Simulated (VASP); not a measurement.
# Ti3Nb (Pm-3m) in VASP: a series of runs

Runs on Ti3Nb. Level: PBEsol. Tasks: single point.

Everything below comes from runs of VASP 6.6.1. Logs are shortened: lines on timing, memory, paths and dates and some standing lists are left out, and cuts for length are marked.

## 1. Starting point

The structure is cubic, space group Pm-3m (No. 221). Conventional cell: a = 4.133 Å, b = 4.133 Å, c = 4.133 Å, α = 90.00°, β = 90.00°, γ = 90.00°. Ti (site symmetry 4/mmm) is surrounded by 8 Ti at 2.92 Å and 4 Nb at 2.92 Å. Nb (site symmetry m-3m) is surrounded by 12 Ti at 2.92 Å.

The cell comes from a database or a generator and needn't be the stable form of this composition.

## 2. Single point, PBEsol

Input file INCAR:

```
  ALGO = Normal
  EDIFF = 1E-6
  ENCUT = 520
  GGA = PS
  ISIF = 2
  ISMEAR = 1
  LASPH = True
  LCHARG = False
  LREAL = False
  LWAVE = False
  NBANDS = 32
  NELM = 80
  PREC = Accurate
  SIGMA = 0.1
```

Input file KPOINTS:

```
k-points
0
Gamma
  3 3 3
```

Input file POSCAR:

```
Ti3Nb
1.0
    4.1334330000      0.0000000000      0.0000000000
    0.0000000000      4.1334330000      0.0000000000
    0.0000000000      0.0000000000      4.1334330000
Ti Nb
3 1
Direct
    0.0000000000      0.5000000000      0.5000000000
    0.5000000000      0.0000000000      0.5000000000
    0.5000000000      0.5000000000      0.0000000000
    0.0000000000      0.0000000000      0.0000000000
```

Potentials or basis: VASP PAW PBE potentials, release 64 (Ti_sv, Nb_sv).

Launch:

```bash
$ cat potpaw_PBE.64/Ti_sv/POTCAR potpaw_PBE.64/Nb_sv/POTCAR > POTCAR
$ mpirun -np 1 vasp_std > vasp.out
```

OUTCAR:

```text
EDIFF = 1E-6
   ENCUT = 520
   GGA = PS
   ISIF = 2
   ISMEAR = 1
   LASPH = True
   LREAL = False
   NELM = 80
   PREC = Accurate

 ion  position               nearest neighbor table
   1  0.000  0.500  0.500-   4 2.92   4 2.92   4 2.92   4 2.92
   2  0.500  0.000  0.500-   4 2.92   4 2.92   4 2.92   4 2.92
   3  0.500  0.500  0.000-   4 2.92   4 2.92   4 2.92   4 2.92
   4  0.000  0.000  0.000-   1 2.92   2 2.92   3 2.92   1 2.92   2 2.92   1 2.92   3 2.92   1 2.92
                             2 2.92   3 2.92   2 2.92   3 2.92

  LATTYP: Found a simple cubic cell.
 ALAT       =     4.1334330000

  Lattice vectors:

 A1 = (   4.1334330000,   0.0000000000,   0.0000000000)
 A2 = (   0.0000000000,   4.1334330000,   0.0000000000)
 A3 = (   0.0000000000,   0.0000000000,   4.1334330000)

Analysis of symmetry for initial positions (statically):
=====================================================================
 Subroutine PRICEL returns:
 Original cell was already a primitive cell.

 Routine SETGRP: Setting up the symmetry group for a
 simple cubic supercell.

 Subroutine GETGRP returns: Found 48 space group operations
 (whereof 48 operations were pure point group operations)
 out of a pool of 48 trial point group operations.

The static configuration has the point symmetry O_h .

Analysis of symmetry for dynamics (positions and initial velocities):
=====================================================================
 Subroutine PRICEL returns:
 Original cell was already a primitive cell.

 Routine SETGRP: Setting up the symmetry group for a
 simple cubic supercell.

 Subroutine GETGRP returns: Found 48 space group operations
 (whereof 48 operations were pure point group operations)
 out of a pool of 48 trial point group operations.

The dynamic configuration has the point symmetry O_h .

 Subroutine INISYM returns: Found 48 space group operations
 (whereof 48 operations are pure point group operations),
 and found     1 'primitive' translations

----------------------------------------------------------------------------------------

                                     Primitive cell

  volume of cell :      70.6208

  direct lattice vectors                    reciprocal lattice vectors
     4.133433000  0.000000000  0.000000000     0.241929650  0.000000000  0.000000000
     0.000000000  4.133433000  0.000000000     0.000000000  0.241929650  0.000000000
[... 69 lines left out ...]
   LREAL  =      F    real-space projection
   EDIFFG = 0.1E-04   stopping-criterion for IOM
   NSW    =      0    number of steps for IOM
   IBRION =     -1    ionic relax: 0-MD 1-quasi-New 2-CG
   NFREE  =      0    steps in history (QN), initial steepest desc. (CG)
   ISIF   =      2    stress and relaxation
   ISYM   =      2    0-nonsym 1-usesym 2-fastsym
   POTIM  = 0.5000    time-step for ionic-motion
   TEBEG  =    0.0;   TEEND  =   0.0 temperature during run
   PSTRESS=    0.0 pullay stress
   NELECT =      49.0000    total number of electrons
   NUPDOWN=      -1.0000    fix difference up-down
   EMIN   =  10.00;   EMAX   =-10.00  energy-range for DOS
   EFERMI =   0.00;   METHOD = LEGACY
   ISMEAR =     1;   SIGMA  =   0.10  broadening in eV -4-tet -1-fermi 0-gaus
   EFERMI_NEDOS =   21; number of points for ismear=-14 and -15
   IALGO  =     38    algorithm
   IMIX   =      4    mixing-type and parameters
     AMIX     =   0.40;   BMIX     =  1.00
     AMIX_MAG =   1.60;   BMIX_MAG =  1.00
  volume/ion in A,a.u.               =      17.66       119.14
  Fermi-wavevector in a.u.,A,eV,Ry     =   1.449314  2.738807 28.579206  2.100512
  Thomas-Fermi vector in A             =   2.567055
   LORBIT       =      0    0 simple, 1 ext, 2 COOP (PROOUT), +10 PAW based schemes
   GGA     = PS    functional components
   LHFCALC =     F    Hartree Fock is set to
   AEXX    =    0.0000 exact exchange contribution
   IVDW    =     0    specifies the selected vdW correction
   LEPSILON=     F    determine dielectric tensor
   LRPA    =     F    only Hartree local field effects (RPA)
 non-spin polarized calculation
 Methfessel and Paxton  Order N= 1 SIGMA  =   0.10
  energy-cutoff  :      520.00
  volume of cell :       70.62
 maximum number of plane-waves:      1935
 NGX is ok and might be reduce to    32
   NGX = 15   NGY = 15   NGZ = 15

 number of electron      49.0000005 magnetization

 Free energy of the ion-electron system (eV)
  ---------------------------------------------------
  ext. energy  EPLUGINS =         0.00000000
  ---------------------------------------------------
  free energy    TOTEN  =       -35.55506518 eV

  energy without entropy =      -35.53242923  energy(sigma->0) =      -35.54751987

 E-fermi :   8.7443     XC(G=0): -11.8639

 val. band max:        8.7307773808   @ k =   0.3333   0.3333   0.3333
 cond. band min:       8.9876405518   @ k =   0.3333   0.3333   0.0000
 fundamental gap:      0.2568631710
 Fermi energy:         8.7442875095

 k-point     1 :       0.0000    0.0000    0.0000
  band No.  band energies     occupation
      1     -47.6790      2.00000
      2     -47.5591      2.00000
      3     -47.5591      2.00000
      4     -45.4173      2.00000
      5     -24.2045      2.00000
      6     -24.2045      2.00000
[... 129 lines left out ...]
     31      10.0421     -0.00000
     32      10.0559     -0.00000

------------------------ aborting loop because EDIFF is reached ----------------------------------------

  FORCE on cell =-STRESS in cart. coord.  units (eV):
  Direction    XX          YY          ZZ          XY          YZ          ZX
  --------------------------------------------------------------------------------------
  -------------------------------------------------------------------------------------
  Total       -2.6118750     -2.6118750     -2.6118750     -0.0000000     -0.0000000      0.0000000
  in kB      -59.2557176    -59.2557176    -59.2557176     -0.0000000     -0.0000000      0.0000000
  external PRESSURE =     -59.2557176 kB  Pullay stress =       0.0000000 kB

 VOLUME and BASIS-vectors are now :
 -----------------------------------------------------------------------------
  energy-cutoff  :      520.00
  volume of cell :       70.62
      direct lattice vectors                 reciprocal lattice vectors
     4.133433000  0.000000000  0.000000000     0.241929650  0.000000000  0.000000000
     0.000000000  4.133433000  0.000000000     0.000000000  0.241929650  0.000000000
     0.000000000  0.000000000  4.133433000     0.000000000  0.000000000  0.241929650

 POSITION                                       TOTAL-FORCE (eV/Angst)
 -----------------------------------------------------------------------------------
      0.00000      2.06672      2.06672         0.000000      0.000000      0.000000
      2.06672      0.00000      2.06672         0.000000      0.000000      0.000000
      2.06672      2.06672      0.00000         0.000000      0.000000      0.000000
      0.00000      0.00000      0.00000         0.000000      0.000000      0.000000
 -----------------------------------------------------------------------------------
    total drift:                                0.000000     -0.000000     -0.000000

  FREE ENERGIE OF THE ION-ELECTRON SYSTEM (eV)
  ---------------------------------------------------
  free  energy   TOTEN  =       -35.5550651846 eV

  energy  without entropy=      -35.5324292261  energy(sigma->0) =      -35.54751987
```

OSZICAR:

```text
N       E                     dE             d eps       ncg     rms          rms(c)
DAV:   1     0.689660380031E+03    0.68966E+03   -0.24734E+04   256   0.183E+03
DAV:   2     0.483571402358E+02   -0.64130E+03   -0.62705E+03   256   0.598E+02
DAV:   3    -0.310570630789E+02   -0.79414E+02   -0.75834E+02   440   0.183E+02
DAV:   4    -0.395723282908E+02   -0.85153E+01   -0.82006E+01   392   0.555E+01
DAV:   5    -0.402251323785E+02   -0.65280E+00   -0.65194E+00   416   0.142E+01    0.172E+01
DAV:   6    -0.370815034114E+02    0.31436E+01   -0.34320E+01   352   0.471E+01    0.814E+00
DAV:   7    -0.357729438379E+02    0.13086E+01   -0.11161E+01   416   0.179E+01    0.438E+00
DAV:   8    -0.355374062677E+02    0.23554E+00   -0.21231E+00   352   0.922E+00    0.242E+00
DAV:   9    -0.355892275764E+02   -0.51821E-01   -0.50809E-01   424   0.532E+00    0.140E+00
DAV:  10    -0.355570489740E+02    0.32179E-01   -0.21400E-01   400   0.256E+00    0.445E-01
DAV:  11    -0.355550944000E+02    0.19546E-02   -0.18104E-02   424   0.831E-01    0.111E-01
DAV:  12    -0.355551284324E+02   -0.34032E-04   -0.11882E-03   392   0.158E-01    0.652E-02
DAV:  13    -0.355550780873E+02    0.50345E-04   -0.27619E-04   376   0.134E-01    0.251E-02
DAV:  14    -0.355550668243E+02    0.11263E-04   -0.56293E-05   352   0.587E-02    0.145E-02
DAV:  15    -0.355550648514E+02    0.19728E-05   -0.91467E-06   376   0.225E-02    0.410E-03
DAV:  16    -0.355550651846E+02   -0.33311E-06   -0.95035E-07   184   0.811E-03
   1 F= -.35555065E+02 E0= -.35547520E+02  d E =-.226360E-01
```

Wall time 24 s (1 thread of Intel Xeon 8259CL, shared host); peak memory 0.17 GiB.

What came out:

```yaml
Free_energy: -35.5551 eV
Pressure: -5.9 GPa
Band_gap_on_the_k_mesh: none (metal or under the smearing width)
```

Caveat: the k mesh is coarse (spacing up to 0.51 Å⁻¹), so the values aren't converged; the PAW data sets were made with another functional, which shifts forces and pressure a little.

## 3. Single point, PBEsol

Input file INCAR:

```
SYSTEM = Ti3Nb
PREC = Accurate ; ENCUT = 520
EDIFF = 1E-6 ; ISMEAR = 1
SIGMA = 0.1 ; LREAL = .FALSE.
LASPH = .TRUE. ; NELM = 80
ALGO = Normal ; ISIF = 2
LWAVE = .FALSE. ; LCHARG = .FALSE.
GGA = PS ; NBANDS = 32
```

Input file KPOINTS:

```
Automatic mesh
0
G
  3 3 3
  0 0 0
```

POSCAR is that of step 2.

Potentials or basis: VASP PAW PBE potentials, release 64 (Ti_sv, Nb_sv).

Launch:

```bash
$ cat potpaw_PBE.64/Ti_sv/POTCAR potpaw_PBE.64/Nb_sv/POTCAR > POTCAR
$ mpirun -np 1 vasp_std > vasp.out
```

Run time: 24 s. Hardware: 1 thread of Intel Xeon 8259CL, shared host; peak memory 0.17 GiB.

It converged, with:

| Property | Result |
| --- | --- |
| Free energy | -35.5551 eV |
| Pressure | -5.9 GPa |
| Band gap on the k mesh | none (metal or under the smearing width) |

Levels at points of the mesh, in eV from the Fermi level:
```
           k point  band 22  band 23  band 24  band 25  band 26  band 27
(0.00, 0.00, 0.00)    -2.06    -2.06     0.81     0.81     0.81     2.59
```

Caveat: the k mesh is coarse (spacing up to 0.51 Å⁻¹), so the values aren't converged; the PAW data sets were made with another functional, which shifts forces and pressure a little.
